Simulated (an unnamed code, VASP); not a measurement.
# Ba2CeSnO6: VASP beside the unnamed code

Aim: how closely do two programs agree when they are given the same cell, functional and k mesh? The cell is taken from a series of runs on this material, whose earlier steps may have relaxed, scaled, displaced or heated it; both programs get it as it stands.

Calculated with the unnamed code; plane waves, with VASP 6.6.1 beside it; PBE0 form with 40 % exact exchange.

In doubt: one-shot GW on d or f shells is unsure, so the values of those runs are not to be relied on.

## 1. Set-up

Symmetry: Fm-3m, No. 225, cubic system. The conventional cell has a = 8.659 Å, b = 8.659 Å, c = 8.659 Å, α = 90.00°, β = 90.00°, γ = 90.00°. Ba has 12 O at 3.06 Å nearest. Ce has 6 O at 2.23 Å nearest. Sn has 6 O at 2.10 Å nearest. Nearest to O lie 1 Sn at 2.10 Å and 1 Ce at 2.23 Å and 4 Ba at 3.06 Å. Farther neighbours and most contacts between anions are not listed.

Coordinates:

```cif
data_structure
_symmetry_space_group_name_H-M 'P 1'
_symmetry_Int_Tables_number 1
_cell_length_a 6.1228
_cell_length_b 6.1228
_cell_length_c 6.1228
_cell_angle_alpha 60.000
_cell_angle_beta 60.000
_cell_angle_gamma 60.000
_cell_volume 162.31
loop_
_atom_site_label
_atom_site_type_symbol
_atom_site_fract_x
_atom_site_fract_y
_atom_site_fract_z
_atom_site_occupancy
Ba1 Ba 0.25000 0.25000 0.25000 1
Ba2 Ba 0.75000 0.75000 0.75000 1
Ce3 Ce 0.00000 0.00000 0.00000 1
Sn4 Sn 0.50000 0.50000 0.50000 1
O5 O 0.74213 0.25787 0.25787 1
O6 O 0.25787 0.74213 0.74213 1
O7 O 0.25787 0.74213 0.25787 1
O8 O 0.74213 0.25787 0.74213 1
O9 O 0.25787 0.25787 0.74213 1
O10 O 0.74213 0.74213 0.25787 1
```

## 2. The unnamed code: G0W0 gap, PBE0 form with 40 % exact exchange

The unnamed code runs on its PAW soft_1 files.

Quasiparticle shifts depend on high empty states and on the cores, so they are the hardest test of two PAW sets.

input.yaml

```yaml
crystal:
  lattice:
    - [0.0, 4.32948904, 4.32948904]
    - [4.32948904, 0.0, 4.32948904]
    - [4.32948904, 4.32948904, 0.0]
  atoms:
    - { symbol: Ba, position: [0.25, 0.25, 0.25] }
    - { symbol: Ba, position: [0.75, 0.75, 0.75] }
    - { symbol: Ce, position: [0.0, 0.0, 0.0] }
    - { symbol: Sn, position: [0.5, 0.5, 0.5] }
    - { symbol: O, position: [0.74212518, 0.25787482, 0.25787482] }
    - { symbol: O, position: [0.25787482, 0.74212518, 0.74212518] }
    - { symbol: O, position: [0.25787482, 0.74212518, 0.25787482] }
    - { symbol: O, position: [0.74212518, 0.25787482, 0.74212518] }
    - { symbol: O, position: [0.25787482, 0.25787482, 0.74212518] }
    - { symbol: O, position: [0.74212518, 0.74212518, 0.25787482] }
kpoints:
  mp_grid: { grid: [2, 2, 2] }
hamiltonian:
  xc: { exchange: pbe, correlation: pbe, exx: { coeff: 0.4 } }
  pseudopotentials: { kind: paw, paw: { folder: soft_1 } }
scf:
  occupations: { method: fixed }
gw:
  n_empty_bands: 677
  ecut_chi: 150.0
  qp_bands: [v3, c3]
  qp_kpoints: band_edges
  screening: { model: contour_deformation }
```

Run with:

```
> dft run input.yaml --threads 2 --pin off --max-ram 92160MiB --backend cuda --events-out ev --progress --plain --runs-dir out --devices 1 --max-vram 13GiB
```

Numbers of over 12 decimals in the logs are rounded to 6 here.

Output:

```text
GPUs: using 1 of 1 available (devices: 1).
Engine: dft, x86_64-unknown-linux-gnu
Pseudopotentials: kind: paw
Pseudopotential: Ba, paw, valence charge 10, recommended cutoff 420 eV (normal), soft_1/Ba.paw
Pseudopotential: Ce, paw, valence charge 12, recommended cutoff 420 eV (normal), soft_1/Ce.paw
Pseudopotential: Sn, paw, valence charge 14, recommended cutoff 420 eV (normal), soft_1/Sn.paw
Pseudopotential: O, paw, valence charge 6, recommended cutoff 420 eV (normal), soft_1/O.paw
Functional definition: unnamed
  parameter a_1 = 0.4
  exchange = (1 - a_1)*pbe_x + a_1*exact_x
  correlation = pbe_c
davidson cushion auto → on  (no smearing: the cushion is to keep the highest requested band from converging to the state above it; pin scf.eigensolver.cushion to override)
device memory: the entry about to start is reckoned to put 2.5 GiB on a device that reports 49.2 GiB free (of which the cap on the GPU budget leaves the run 13.0 GiB)
GPU FFT provider: cuFFT
GPU libraries: cuBLAS 13.8.2, cuFFT 12.4.0, cuSOLVER 12.3.4
Crystal: 10 atoms, lattice volume = 162.308 Å³
Basis set: ecut = 420 eV, 3143 PW (Γ)
Bands: 51, of which v1, the nominal top of the filled ones, is band 41 counted from 1 (40 counted from 0)
Symmetry: 48 space group operations
Space group: Fm-3m (ITA 225), of the structure as read, at distance tolerance 5.5e-5 Å
k-points: 3 of 8
Non-local potential: Ba, projectors of the file, l = 0: 3, l = 1: 2, l = 2: 2, l = 3: 2
Non-local potential: Ce, projectors of the file, l = 0: 3, l = 1: 2, l = 2: 2, l = 3: 3
Non-local potential: Sn, projectors of the file, l = 0: 2, l = 1: 2, l = 2: 2, l = 3: 1
Non-local potential: O, projectors of the file, l = 0: 2, l = 1: 2, l = 2: 1
PAW form: soft (Blöchl's): semilocal exchange-correlation on the pseudo side does not see the compensation charge
PAW frozen core: Ba, regenerated for the run's functional, and the local potential with it (the file was generated under x = pbe(κ = 0.804, μ = 0.219515), c = pbe(β = 0.066725))
PAW frozen core: Ce, regenerated for the run's functional, and the local potential with it (the file was generated under x = pbe(κ = 0.804, μ = 0.219515), c = pbe(β = 0.066725))
PAW frozen core: Sn, regenerated for the run's functional, and the local potential with it (the file was generated under x = pbe(κ = 0.804, μ = 0.219515), c = pbe(β = 0.066725))
PAW frozen core: O, regenerated for the run's functional, and the local potential with it (the file was generated under x = pbe(κ = 0.804, μ = 0.219515), c = pbe(β = 0.066725))
PAW one-centre angular grid: Ba, 194 points (default); XC on 64 Gauss nodes
PAW one-centre angular grid: Ce, 590 points (default); XC on 64 Gauss nodes
PAW one-centre angular grid: Sn, 590 points (default); XC on 64 Gauss nodes
PAW one-centre angular grid: O, 110 points (default); XC on 64 Gauss nodes
Initial density: superposition of atomic densities (chi_scale 0.1, normalization cell, long waves kept (reshape's long-wave potential 0.01 eV rms))
Initial wavefunctions: pseudopotential atomic-orbital guess
GPU buffer pool allocated for 91125 grid points (all kernels)
GPU transforms: local potential and band sums: pruned to the plane-wave sphere, on 45×45×45
Functional: x = pbe(κ = 0.804, μ = 0.219515), c = pbe(β = 0.066725), warm-up for x = 0.6 pbe(κ = 0.804, μ = 0.219515) + 0.4 exact, c = pbe(β = 0.066725)
SCF iter   1: F=—  HF=-27919.674729 eV  |F-HF|=—  |Δ(HF+E_count)|=         —  Δρ=1.13e-1  dr2=4.29e1  ethr=1.00e-1  ⟨swp⟩=5.3  Hψ=466  notcnv=0
preconditioner: auto → none  [insulator: Δε(μ)=0.457 eV  Ē_g=11.111 eV  n_scr=50 (ndim 8)  ℏωp=25.4 eV  f_vac=0.000]
SCF iter   2: F=—  HF=-27939.725643 eV  |F-HF|=—  |Δ(HF+E_count)|=    2.01e1  Δρ=1.49e-1  dr2=6.27e1  ethr=5.24e-2  ⟨swp⟩=6.3  Hψ=480  notcnv=0
SCF iter   3: F=—  HF=-27921.759720 eV  |F-HF|=—  |Δ(HF+E_count)|=    1.80e1  Δρ=8.66e-2  dr2=2.04e1  ethr=5.24e-2  ⟨swp⟩=4.0  Hψ=362  notcnv=0
SCF iter   4: F=—  HF=-27918.367807 eV  |F-HF|=—  |Δ(HF+E_count)|=    3.39e0  Δρ=2.10e-1  dr2=1.08e2  ethr=2.49e-2  ⟨swp⟩=5.7  Hψ=517  notcnv=0  recentre
iter 5 solved again at ethr=6.62e-4 eV; its pass at ethr=2.49e-2 eV (dr2=5.43e-1 eV) is discarded
SCF iter   5: F=—  HF=-27916.276530 eV  |F-HF|=—  |Δ(HF+E_count)|=    2.09e0  Δρ=2.11e-2  dr2=5.52e-1  ethr=6.62e-4  ⟨swp⟩=4.3  Hψ=738  notcnv=0
SCF iter   6: F=—  HF=-27916.264296 eV  |F-HF|=—  |Δ(HF+E_count)|=   1.22e-2  Δρ=2.05e-2  dr2=7.78e-1  ethr=6.62e-4  ⟨swp⟩=4.0  Hψ=351  notcnv=0
SCF iter   7: F=—  HF=-27916.132450 eV  |F-HF|=—  |Δ(HF+E_count)|=   1.32e-1  Δρ=8.36e-3  dr2=1.53e-1  ethr=6.62e-4  ⟨swp⟩=4.0  Hψ=381  notcnv=0
SCF iter   8: F=—  HF=-27916.124346 eV  |F-HF|=—  |Δ(HF+E_count)|=   8.10e-3  Δρ=6.71e-3  dr2=1.16e-1  ethr=1.86e-4  ⟨swp⟩=4.3  Hψ=411  notcnv=0
[...]
hybrid outer 1: dexx = +4.020e-1 eV, tail = 1.61e-3 eV
GPU FFT provider: cuFFT
GPU libraries: cuBLAS 13.8.2, cuFFT 12.4.0, cuSOLVER 12.3.4
GPU buffer pool allocated for 91125 grid points (all kernels)
GPU transforms: local potential and band sums: pruned to the plane-wave sphere, on 45×45×45
[...]
Exchange kernel: α = 0.4000, full range, Wigner–Seitz truncation, v(0) = 4126.0271 eV·Å³, q-mesh 2×2×2, nearest image of the exchange supercell L = 12.25 Å, pair-density grid 25×25×25, without the augmentation charges, whose exchange is taken in its separable form by FFT convolution over the k-point mesh (sized by the pseudopotential files, 36×36×36 at the most), smooth part of the exact exchange by density-matrix convolution in up to 1.08 GiB of GPU memory as planned if the GPU has room (build and FFT work areas not counted)
Frozen-core exchange: fock
SCF iter   1: F=—  HF=-27936.408432 eV  |F-HF|=—  |Δ(HF+E_count)|=         —  Δρ=1.55e-5  dr2=5.69e-7  ethr=2.65e-8  ⟨swp⟩=4.3  Hψ=374  notcnv=0
preconditioner: auto → none  [insulator: Δε(μ)=6.697 eV  Ē_g=17.432 eV  n_scr=50 (ndim 8)  ℏωp=25.4 eV  f_vac=0.004]
SCF iter   2: F=—  HF=-27936.408432 eV  |F-HF|=—  |Δ(HF+E_count)|=   2.00e-7  Δρ=8.30e-6  dr2=1.32e-7  ethr=5.80e-10  ⟨swp⟩=5.0  Hψ=496  notcnv=0
iter 3 solved again at ethr=1.21e-11 eV; its pass at ethr=1.46e-10 eV (dr2=9.93e-9 eV) is discarded
SCF iter   3: F=-27936.408432 eV  HF=-27936.408432 eV  |F-HF|=5.68e-9  |Δ(HF+E_count)|=   1.15e-8  Δρ=3.84e-6  dr2=1.09e-8  ethr=1.21e-11  ⟨swp⟩=4.7  Hψ=769  notcnv=0
SCF 4 converged in 3 iterations: F = -27936.408432 eV  dr2 = 1.09e-8
hybrid outer 3: dexx = +3.989e-7 eV, tail = 3.60e-8 eV, Δε = 8.88e-4 eV (about 1.02e-4 eV left of the loop's levels)
device memory: the entry about to start is reckoned to put 3.9 GiB on a device that reports 44.8 GiB free (of which the cap on the GPU budget leaves the run 13.0 GiB)
NSCF: frozen V_eff on 3 k-points
Exchange-term sweep: 0 of 3 (spin, k) points
Exchange-term sweep: 1 of 3 (spin, k) points
Exchange-term sweep: 2 of 3 (spin, k) points
Exchange-term sweep: 3 of 3 (spin, k) points
G₀W₀ screening: q 1/3
[... further progress lines ...]
device memory: the entry about to start is reckoned to put 1.1 GiB on a device that reports 46.4 GiB free (of which the cap on the GPU budget leaves the run 13.0 GiB)
NSCF: frozen V_eff on 1 k-points
device memory: the entry about to start is reckoned to put 1.1 GiB on a device that reports 47.1 GiB free (of which the cap on the GPU budget leaves the run 13.0 GiB)
NSCF: frozen V_eff on 1 k-points
hybrid SCF converged: 3 outer / 18 inner (+10 warm-up), last move |dexx| = 3.99e-7 eV, tail = 3.60e-8 eV
Stability not checked: this state was not tested for a lower state beside it, because the functional holds exact exchange (a hybrid, or Hartree-Fock), whose exchange loop this test does not read (fock_operator; see scf.lower_state_search)
Free energy (F): -27936.408432 eV
Frozen-core exchange: fock
Harris-Foulkes:  -27936.408432 eV  (|F-HF|=5.68e-9)
Internal energy: -27936.408432 eV  (E = F + TS)
E sigma→0 (E₀):  -27936.408432 eV
Fermi energy:    6.603367 eV
--- Per-component energies (eV) ---
  E_band       = -384.583883
  E_kinetic    = 1753.329691
  E_local      = -4182.752578  (includes V_loc(G=0)·N_el)
  E_nonlocal   = 709.489573
  E_hartree    = 1716.979404
  E_xc         = -702.102549
  E_vxc        = -680.020088  (∫ρ·V_xc dr)
  E_exx        = -401.002768  (= α·E_x^exact, valence–valence)
  E_paw        = -21329.739650  (= ΣΔE_a)
  E_vpaw       = -616.590148  (= ΣTr[D̂ρ^β])
  E_aug_tail   = 0.004864  (compensation charges beyond the density's cutoff)
  E_ewald      = -5500.065685
  E_core_change = -0.548734  (= ΣΔE_core)
  E_smearing   = -0.000000  (= −TS)
  E_closure    = -0.000000  (closes the sum)
  Σ components = -27936.408432   (vs F -27936.408432, Δ=-3.64e-12)
--- Band table (eV) ---
  k-point 0: bands = [... 37 lower, 5.8555, 6.6034, 6.6034, 6.6034, 13.4238, 13.6245, 13.6245, 13.6245, ... 1 higher]
  k-point 1: bands = [... 37 lower, 5.9955, 6.0124, 6.4804, 6.4804, 13.2992, 13.4134, 13.5781, 13.5781, ... 1 higher]
  k-point 2: bands = [... 37 lower, 5.7808, 5.9668, 5.9668, 6.5659, 13.4147, 13.5462, 13.5462, 13.5659, ... 1 higher]
  guard bands above this table: 5 of the run's 51 bands. The solve was not asked for them (output.publish_guard_bands: true or output.eigenvalues: true publishes all)
--- G₀W₀: contour deformation, 6 samples at zero and on the imaginary axis and 0 off it, 8 q-points, 677 empty bands' worth ---
  eigenvalues of the whole cell's RPA ε∞ on this k-mesh (on a slab, of 1 + 4πα/V) = 3.1284, 3.1284, 3.1284; static W/v taken at q = 0 is 0.319651
  bands read: the sum over 718 bands ends inside a degenerate multiplet in 1 slot, whose members it reads at an even weight; the widest, k=2: bands 718 to 719 (counted from 1) at 1/2 each
  gw.qp_kpoints: band_edges: 3 of 3 stored k-points solved, in 1 pass; an edge of the gap read off the rows below is read off those points alone
    ik  band        ε_KS         Σx   Σc(E_QP)       V_xc       Z   E_QP_lin       E_QP  E_QP is
     0    39      6.6034   -25.6281     3.7708   -22.7914  0.8054     7.5313     7.5374  root
     0    40      6.6034   -25.6281     3.7708   -22.7914  0.8054     7.5313     7.5374  root
     0    41      6.6034   -25.6281     3.7708   -22.7914  0.8054     7.5313     7.5374  root
     0    42     13.4238   -21.7881    -8.9501   -31.3224  0.7248    14.0144    14.0080  root
     0    43     13.6245   -22.7018    -8.8165   -32.1481  0.7226    14.2616    14.2542  root
     0    44     13.6245   -22.7018    -8.8165   -32.1481  0.7226    14.2616    14.2542  root
     1    39      6.0124   -25.0612     3.8075   -22.1494  0.8039     6.9022     6.9081  root
     1    40      6.4804   -26.7157     3.1492   -24.5260  0.8141     7.4344     7.4400  root
     1    41      6.4804   -26.7157     3.1492   -24.5260  0.8141     7.4344     7.4400  root
     1    42     13.2992   -22.5910    -7.9735   -31.2572  0.7434    13.9995    13.9919  root
     1    43     13.4134   -21.6295    -8.8902   -31.0993  0.7263    13.9992    13.9930  root
     1    44     13.5781   -22.4947    -8.7783   -31.9006  0.7249    14.2130    14.2057  root
     2    39      5.9668   -25.3894     3.4865   -22.8026  0.8087     6.8609     6.8665  root
     2    40      5.9668   -25.3894     3.4865   -22.8026  0.8087     6.8609     6.8665  root
     2    41      6.5659   -25.5084     3.7484   -22.6837  0.8057     7.4837     7.4896  root
     2    42     13.4147   -21.6354    -8.8919   -31.1072  0.7262    14.0007    13.9946  root
     2    43     13.5462   -22.5431    -8.7025   -31.8847  0.7267    14.1927    14.1853  root
     2    44     13.5462   -22.5431    -8.7025   -31.8847  0.7267    14.1927    14.1853  root
```

Wall time 44 s (1 × NVIDIA H100 80GB HBM3 (shared by up to 6 runs) with 2 threads of AMD EPYC 7R13 (Zen 3), shared host); peak memory 1.5 GiB.

Reading the cycles: dr2 is the Hartree energy of the density residual (eV), the measure of convergence; HF is the Harris–Foulkes estimate of the energy, which meets the free energy F at convergence.

(Continued in part 2 of 2.)

[Lines on the potential files, build, host, timing and source positions are cut from VASP's logs without a mark.]

[Logs are printed without paths, hosts, clocks, repeated set-up lines and the standing remarks that a program may print on its own settings, such as how far it seeks lower states.]

[Hosts, paths, dates, database ids (printed as entryN), source tags and the programs' standing remarks are cut or masked in the printed files.]

[VASP runs that did not converge can be left out without a line of their own.]
